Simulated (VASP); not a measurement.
## Dynamics of AlNi3 at finite temperature

Wanted: temperature, pressure and structure of AlNi3 along a short trajectory. The start is a computed cell from the Materials Project.

Program: VASP 6.6.1. Level of theory: PBE, spin-polarised from a ferromagnetic start; plane waves and PAW (Ni, Al). Results are calculated unless marked as measured.

## (1) Starting point

Symmetry: Pm-3m, No. 221, cubic system. Conventional cell: a = 3.523 Å, b = 3.523 Å, c = 3.523 Å, α = 90.00°, β = 90.00°, γ = 90.00°. Ni has 8 Ni at 2.49 Å and 4 Al at 2.49 Å nearest. Nearest to Al lie 12 Ni at 2.49 Å. Farther neighbours are not listed.

As a file:

```cif
data_structure
_symmetry_space_group_name_H-M 'Pm-3m'
_symmetry_Int_Tables_number 221
_cell_length_a 3.5231
_cell_length_b 3.5231
_cell_length_c 3.5231
_cell_angle_alpha 90.000
_cell_angle_beta 90.000
_cell_angle_gamma 90.000
_cell_volume 43.73
loop_
_atom_site_label
_atom_site_type_symbol
_atom_site_symmetry_multiplicity
_atom_site_Wyckoff_symbol
_atom_site_fract_x
_atom_site_fract_y
_atom_site_fract_z
_atom_site_occupancy
Ni1 Ni 3 c 0.50000 0.50000 0.00000 1
Al1 Al 1 a 0.00000 0.00000 0.00000 1
```

## (2) Relax the host

First cell and atoms are relaxed at a raised cutoff, so that later runs start from this functional's own cell.

Contents of INCAR:

```
SYSTEM = AlNi3
PREC = Accurate
ENCUT = 360
EDIFF = 1E-06
NELM = 120
ISMEAR = 1
SIGMA = 0.15
LREAL = .FALSE.
ALGO = Normal
GGA = PE
NBANDS = 26
ISPIN = 2
MAGMOM = 1 1 1 0
LASPH = .TRUE.
LMAXMIX = 4
LORBIT = 11
LWAVE = .FALSE.
LCHARG = .FALSE.
KPAR = 4
IBRION = 2
NSW = 40
ISIF = 3
EDIFFG = -0.02
POTIM = 0.4
```

Contents of POSCAR:

```
AlNi3
1.0
    3.5230547267      0.0000000000      0.0000000000
    0.0000000000      3.5230547267      0.0000000000
    0.0000000000      0.0000000000      3.5230547267
Ni Al
3 1
Direct
    0.5000000000      0.5000000000      0.0000000000
    0.5000000000      0.0000000000      0.5000000000
    0.0000000000      0.5000000000      0.5000000000
    0.0000000000      0.0000000000      0.0000000000
```

Contents of KPOINTS:

```
Automatic mesh
0
Gamma
7 7 7
0 0 0
```

PAW data sets: Ni and Al (PBE family, release 64).

On the command line:

```
$ mpirun -np 4 vasp_std
```

The log of the run:

```text
[banner, memory and clock lines left out]
running    4 mpi-ranks, on    1 nodes
 distrk:  each k-point on    1 cores,    4 groups
 distr:  one band on    1 cores,    1 groups

 POSCAR found type information on POSCAR NiAl
 POSCAR found :  2 types and       4 ions
 LDA part: xc-table for (Slater+PW92), standard interpolation
 POSCAR, INCAR and KPOINTS ok, starting setup
 FFT: planning ... GRIDC
 FFT: planning ... GRID_SOFT
 FFT: planning ... GRID
 WAVECAR not read
 entering main loop
       N       E                     dE             d eps       ncg     rms          rms(c)
DAV:   1     0.157796245654E+03    0.15780E+03   -0.11175E+04  2128   0.126E+03
DAV:   2    -0.179228085905E+02   -0.17572E+03   -0.16385E+03  2086   0.264E+02
DAV:   3    -0.257596099424E+02   -0.78368E+01   -0.75381E+01  2340   0.739E+01
DAV:   4    -0.258859107067E+02   -0.12630E+00   -0.12618E+00  2490   0.873E+00
DAV:   5    -0.258900210948E+02   -0.41104E-02   -0.41101E-02  2426   0.141E+00    0.205E+01
DAV:   6    -0.266129082885E+02   -0.72289E+00   -0.36670E+01  2430   0.107E+02    0.207E+01
DAV:   7    -0.219356029425E+02    0.46773E+01   -0.12135E+01  2464   0.583E+01    0.290E+00
DAV:   8    -0.218966435363E+02    0.38959E-01   -0.23624E-01  2356   0.350E+00    0.153E+00
DAV:   9    -0.218745811112E+02    0.22062E-01   -0.21868E-02  2746   0.210E+00    0.693E-01
DAV:  10    -0.218734772262E+02    0.11039E-02   -0.26451E-03  2506   0.508E-01    0.106E-01
DAV:  11    -0.218734826011E+02   -0.53748E-05   -0.24413E-04  2394   0.176E-01    0.689E-02
DAV:  12    -0.218734579979E+02    0.24603E-04   -0.26305E-05  2940   0.792E-02    0.475E-02
DAV:  13    -0.218734548259E+02    0.31720E-05   -0.54665E-06  2310   0.289E-02    0.140E-02
DAV:  14    -0.218734546694E+02    0.15644E-06   -0.11064E-06  1586   0.173E-02
   1 F= -.21873455E+02 E0= -.21873840E+02  d E =-.218735E+02  mag=     0.7784
 curvature:   0.00 expect dE= 0.000E+00 dE for cont linesearch  0.000E+00
 trial: gam= 0.00000 g(F)=  0.000E+00 g(S)=  0.102E+00 ort = 0.000E+00 (trialstep = 0.100E+01)
 search vector abs. value=  0.102E+00
 bond charge predicted
       N       E                     dE             d eps       ncg     rms          rms(c)
DAV:   1    -0.239999436689E+02   -0.21265E+01   -0.14795E+01  2132   0.591E+01    0.137E+01
DAV:   2    -0.247917753102E+02   -0.79183E+00   -0.18760E+01  2446   0.708E+01    0.133E+01
DAV:   3    -0.219049030646E+02    0.28869E+01   -0.58579E+00  2448   0.442E+01    0.234E+00
DAV:   4    -0.218917896083E+02    0.13113E-01   -0.18131E-01  2122   0.337E+00    0.137E+00
DAV:   5    -0.218834543838E+02    0.83352E-02   -0.10216E-02  2912   0.117E+00    0.855E-01
DAV:   6    -0.218865955386E+02   -0.31412E-02   -0.15201E-03  2692   0.466E-01    0.810E-01
DAV:   7    -0.218939324421E+02   -0.73369E-02   -0.30554E-03  2492   0.990E-01    0.626E-01
DAV:   8    -0.218688181248E+02    0.25114E-01   -0.32716E-02  2480   0.326E+00    0.185E+00
DAV:   9    -0.218951407172E+02   -0.26323E-01   -0.12070E-02  2476   0.208E+00    0.354E-01
DAV:  10    -0.218961707555E+02   -0.10300E-02   -0.10912E-03  2650   0.411E-01    0.134E-01
DAV:  11    -0.218961723396E+02   -0.15841E-05   -0.67359E-05  2180   0.895E-02    0.127E-01
DAV:  12    -0.218962781214E+02   -0.10578E-03   -0.50835E-05  2498   0.131E-01    0.306E-02
DAV:  13    -0.218962827015E+02   -0.45801E-05   -0.73316E-06  2156   0.237E-02    0.239E-02
DAV:  14    -0.218962865987E+02   -0.38972E-05   -0.19243E-06  1396   0.259E-02    0.616E-03
DAV:  15    -0.218962868892E+02   -0.29046E-06   -0.70903E-07  1130   0.981E-03
   2 F= -.21896287E+02 E0= -.21896815E+02  d E =-.228322E-01  mag=     0.8062
 trial-energy change:   -0.022832  1 .order   -0.025444   -0.101501    0.050613
 step:   0.6436(harm=  0.6673)  dis= 0.00000  next Energy=   -21.905423 (dE=-0.320E-01)
 bond charge predicted
       N       E                     dE             d eps       ncg     rms          rms(c)
DAV:   1    -0.221653160951E+02   -0.26903E+00   -0.18654E+00  2136   0.201E+01    0.462E+00
DAV:   2    -0.222263341621E+02   -0.61018E-01   -0.21666E+00  2422   0.258E+01    0.487E+00
DAV:   3    -0.219103085253E+02    0.31603E+00   -0.76531E-01  2438   0.148E+01    0.665E-01
DAV:   4    -0.219066555975E+02    0.36529E-02   -0.95302E-03  2132   0.751E-01    0.351E-01
DAV:   5    -0.219052015145E+02    0.14541E-02   -0.96042E-04  2974   0.408E-01    0.956E-02
DAV:   6    -0.219052086778E+02   -0.71633E-05   -0.11862E-04  2130   0.872E-02    0.428E-02
DAV:   7    -0.219052156878E+02   -0.70100E-05   -0.24803E-05  2436   0.531E-02    0.178E-02
DAV:   8    -0.219052149410E+02    0.74678E-06   -0.11933E-06  1564   0.113E-02
   3 F= -.21905215E+02 E0= -.21905704E+02  d E =-.317603E-01  mag=     0.7972
 curvature:  -0.33 expect dE=-0.328E-05 dE for cont linesearch -0.328E-05
 trial: gam=-0.00977 g(F)=  0.248E-66 g(S)=  0.989E-05 ort = 0.100E-02 (trialstep = 0.929E+00)
 search vector abs. value=  0.106E-08
 reached required accuracy - stopping structural energy minimisation
```

Elapsed: 38 s, on 4 MPI ranks of AMD EPYC 7R43, shared host; peak memory 0.51 GiB; 2.5 min of CPU time.

Lines that name or quote the potential files are left out of all logs, and their timing lines are given in words.

Parts of OUTCAR (step 2):

```text
ion  position               nearest neighbor table
   1  0.500  0.500  0.000-   2 2.49   3 2.49   4 2.49   2 2.49   3 2.49   2 2.49   4 2.49   2 2.49
                             3 2.49   4 2.49   3 2.49   4 2.49
   2  0.500  0.000  0.500-   1 2.49   3 2.49   4 2.49   1 2.49   4 2.49   1 2.49   3 2.49   1 2.49
                             3 2.49   4 2.49   4 2.49   3 2.49
   3  0.000  0.500  0.500-   1 2.49   2 2.49   4 2.49   1 2.49   4 2.49   2 2.49   4 2.49   4 2.49
                             1 2.49   2 2.49   1 2.49   2 2.49
   4  0.000  0.000  0.000-   1 2.49   2 2.49   3 2.49   2 2.49   3 2.49   1 2.49   3 2.49   3 2.49
                             1 2.49   2 2.49   2 2.49   1 2.49

  LATTYP: Found a simple cubic cell.
 ALAT       =     3.5230547267

 Subroutine GETGRP returns: Found 48 space group operations
 (whereof 48 operations were pure point group operations)

The static configuration has the point symmetry O_h .

 Found     20 irreducible k-points:

   k-points           NKPTS =     20   k-points in BZ     NKDIM =     20   number of bands    NBANDS=     26

   dimension x,y,z NGX =    24 NGY =   24 NGZ =   24
   dimension x,y,z NGXF=    48 NGYF=   48 NGZF=   48

   ENCUT  =  360.0 eV  26.46 Ry    5.14 a.u.   5.45  5.45  5.45*2*pi/ulx,y,z

   NELECT =      33.0000    total number of electrons

 k-points in reciprocal lattice and weights: Automatic mesh
   0.00000000  0.00000000  0.00000000       0.003
   0.14285714  0.00000000  0.00000000       0.017
   0.28571429  0.00000000  0.00000000       0.017
   0.42857143  0.00000000  0.00000000       0.017
   0.14285714  0.14285714  0.00000000       0.035
   0.28571429  0.14285714  0.00000000       0.070
   0.42857143  0.14285714  0.00000000       0.070
   0.28571429  0.28571429  0.00000000       0.035
   0.42857143  0.28571429  0.00000000       0.070
[...]
0.42857143  0.42857143  0.28571429       0.070
   0.42857143  0.42857143  0.42857143       0.023

 average (electrostatic) potential at core
       1 -81.6666       2 -81.6666       3 -81.6666       4 -70.1777

 E-fermi :   9.4622

 spin component 1
 k-point     1 :       0.0000    0.0000    0.0000
  band No.  band energies     occupation
    ...
     12       8.8864      1.00000
     13       9.1752      1.01045
     14       9.3428      0.98913
     15       9.3428      0.98913
     16       9.3428      0.98913
     17      10.3320     -0.00000
     18      10.3320     -0.00000
     19      10.3320     -0.00000
     20      15.9841      0.00000
     21      15.9841      0.00000
    ...

 k-point     2 :       0.1429    0.0000    0.0000
  band No.  band energies     occupation
    ...
     12       8.8880      1.00000
     13       8.9241      1.00000
     14       8.9241      1.00000
     15       9.0875      1.00117
     16       9.3430      0.98873
     17       9.4710      0.45064
     18      11.0688     -0.00000
     19      11.0689     -0.00000
     20      15.9695      0.00000
     21      16.4155      0.00000
    ...

 k-point     3 :       0.2857    0.0000    0.0000
  band No.  band energies     occupation
    ...
     13       8.4901      1.00000
     14       8.6783      1.00000
     15       8.7831      1.00000
     16       8.9421      1.00001
     17       9.3436      0.98779
     18      12.4100     -0.00000
     19      12.4100     -0.00000
     20      15.9308      0.00000
     21      16.6903      0.00000
     22      18.1252      0.00000
    ...

 k-point     4 :       0.4286    0.0000    0.0000
  band No.  band energies     occupation
    ...
     13       8.2581      1.00000
     14       8.3484      1.00000
     15       8.4721      1.00000
     16       8.9403      1.00000
     17       9.3439      0.98711
     18      14.0534      0.00000
     19      14.0534      0.00000
     20      15.8903      0.00000
     21      15.9667      0.00000
     22      15.9667      0.00000
    ...

 k-point     5 :       0.1429    0.1429    0.0000
  band No.  band energies     occupation
    ...
     12       8.7388      1.00000
     13       8.7585      1.00000
     14       8.8255      1.00000
     15       9.0118      1.00009
     16       9.2364      1.02740
     17       9.8768     -0.00033
     18      10.4444     -0.00000
     19      11.6010     -0.00000
     20      16.1582      0.00000
     21      17.5032      0.00000
    ...

 k-point     6 :       0.2857    0.1429    0.0000
  band No.  band energies     occupation
    ...
     13       8.4369      1.00000
     14       8.7244      1.00000
     15       8.8547      1.00000
     16       9.0875      1.00117
     17       9.1831      1.01220
     18      11.3011     -0.00000
     19      12.7988      0.00000
     20      15.7020      0.00000
     21      16.7667      0.00000
     22      18.1095      0.00000
    ...

  Total        0.0184850      0.0184850      0.0184850     -0.0000000     -0.0000000      0.0000000
  in kB        0.6541962      0.6541962      0.6541962     -0.0000000     -0.0000000      0.0000000
  external PRESSURE =       0.6541962 kB  Pullay stress =       0.0000000 kB

  energy-cutoff  :      360.00
  volume of cell :       45.27
      direct lattice vectors                 reciprocal lattice vectors
     3.564024900  0.000000000  0.000000000     0.280581654 -0.000000000 -0.000000000
     0.000000000  3.564024900 -0.000000000    -0.000000000  0.280581654 -0.000000000
     0.000000000  0.000000000  3.564024900    -0.000000000  0.000000000  0.280581654

 POSITION                                       TOTAL-FORCE (eV/Angst)
 -----------------------------------------------------------------------------------
      1.78201      1.78201     -0.00000        -0.000000     -0.000000      0.000000
      1.78201      0.00000      1.78201         0.000000      0.000000      0.000000
      0.00000      1.78201      1.78201        -0.000000      0.000000      0.000000
      0.00000      0.00000      0.00000        -0.000000     -0.000000      0.000000
 -----------------------------------------------------------------------------------
    total drift:                                0.000000     -0.000000     -0.000000

  FREE ENERGIE OF THE ION-ELECTRON SYSTEM (eV)
  ---------------------------------------------------
  free  energy   TOTEN  =       -21.9052149410 eV

  energy  without entropy=      -21.9066828726  energy(sigma->0) =      -21.90570425

 reached required accuracy - stopping structural energy minimisation

 total charge
# of ion       s       p       d       tot
------------------------------------------
    1        0.492   0.516   8.367   9.375
    2        0.492   0.516   8.367   9.375
    3        0.492   0.516   8.367   9.375
    4        0.407   0.393   0.000   0.800
--------------------------------------------------
tot          1.884   1.940  25.100  28.924

 magnetization (x)
# of ion       s       p       d       tot
------------------------------------------
    1       -0.003  -0.010   0.296   0.283
    2       -0.003  -0.010   0.296   0.283
    3       -0.003  -0.010   0.296   0.283
    4       -0.000  -0.008   0.000  -0.008
--------------------------------------------------
tot         -0.010  -0.037   0.888   0.841

[... 6 further parts left out ...]
```

CONTCAR:

```
AlNi3
   1.00000000000000
     3.5640248998016890    0.0000000000000000    0.0000000000000000
     0.0000000000000000    3.5640248998016890   -0.0000000000000000
     0.0000000000000000    0.0000000000000000    3.5640248998016890
  Ni              Al
     3     1
Direct
     0.5000000000000000    0.5000000000000000    0.0000000000000000
     0.5000000000000000    0.0000000000000000    0.5000000000000000
     0.0000000000000000    0.5000000000000000    0.5000000000000000
     0.0000000000000000    0.0000000000000000    0.0000000000000000
```

The magnetic state follows from one typed start and may not be the lowest. The k-mesh is coarse for a metal. The run keeps the 48 symmetry operations of its start, so it cannot find a distortion of lower symmetry.

The steps of the relaxation:

```tsv
step	energy less that of the first step (eV)	largest force (eV/Å)	pressure (GPa)	volume (Å³)
1	0.0000	0.0000	6.86	43.73
2	-0.0228	0.0000	-3.24	46.14
3	-0.0318	0.0000	0.07	45.27
```

```tsv
conventional cell, symmetrised	before	after	change
a (Å)	3.523	3.564	+1.2 %
b (Å)	3.523	3.564	+1.2 %
c (Å)	3.523	3.564	+1.2 %
volume (Å³/atom)	10.93	11.32	+3.5 %
```

The relaxed structure:

```
Ni Al
1.0
     3.56402    0.00000    0.00000
     0.00000    3.56402    0.00000
     0.00000    0.00000    3.56402
Ni Al
3 1
Cartesian
  1.7820 1.7820 0.0000
  1.7820 0.0000 1.7820
  0.0000 1.7820 1.7820
  0.0000 0.0000 0.0000
```

Numbers from this step:

```
electronic cycles                                 : 37
electrons                                         : 33
free energy (TOTEN)                               : -21.91 eV
energy at zero smearing                           : -21.91 eV
Fermi energy                                      : 9.462 eV
moment of the cell, from the last line of the log : 0.7972 μB
metallic                                          : yes
```

Spin moment in the PAW sphere by atom:

```tsv
atom	spin moment in the PAW sphere (μB)
Ni1	0.283
Ni2	0.283
Ni3	0.283
Al4	-0.008
```

The run ended after 3 ionic steps, 0.032 eV below its first step, once forces and stress met EDIFFG = -0.02.

(Continued in part 2 of 3.)

[Lines on the potential files, build, host, timing and source positions are cut from VASP's logs without a mark.]

[Logs are printed without paths, hosts, clocks, repeated set-up lines and the standing remarks that a program may print on its own settings, such as how far it seeks lower states.]

[Hosts, paths, dates, database ids (printed as entryN), source tags and the programs' standing remarks are cut or masked in the printed files.]

[Runs that stopped without an error message from VASP are left out.]
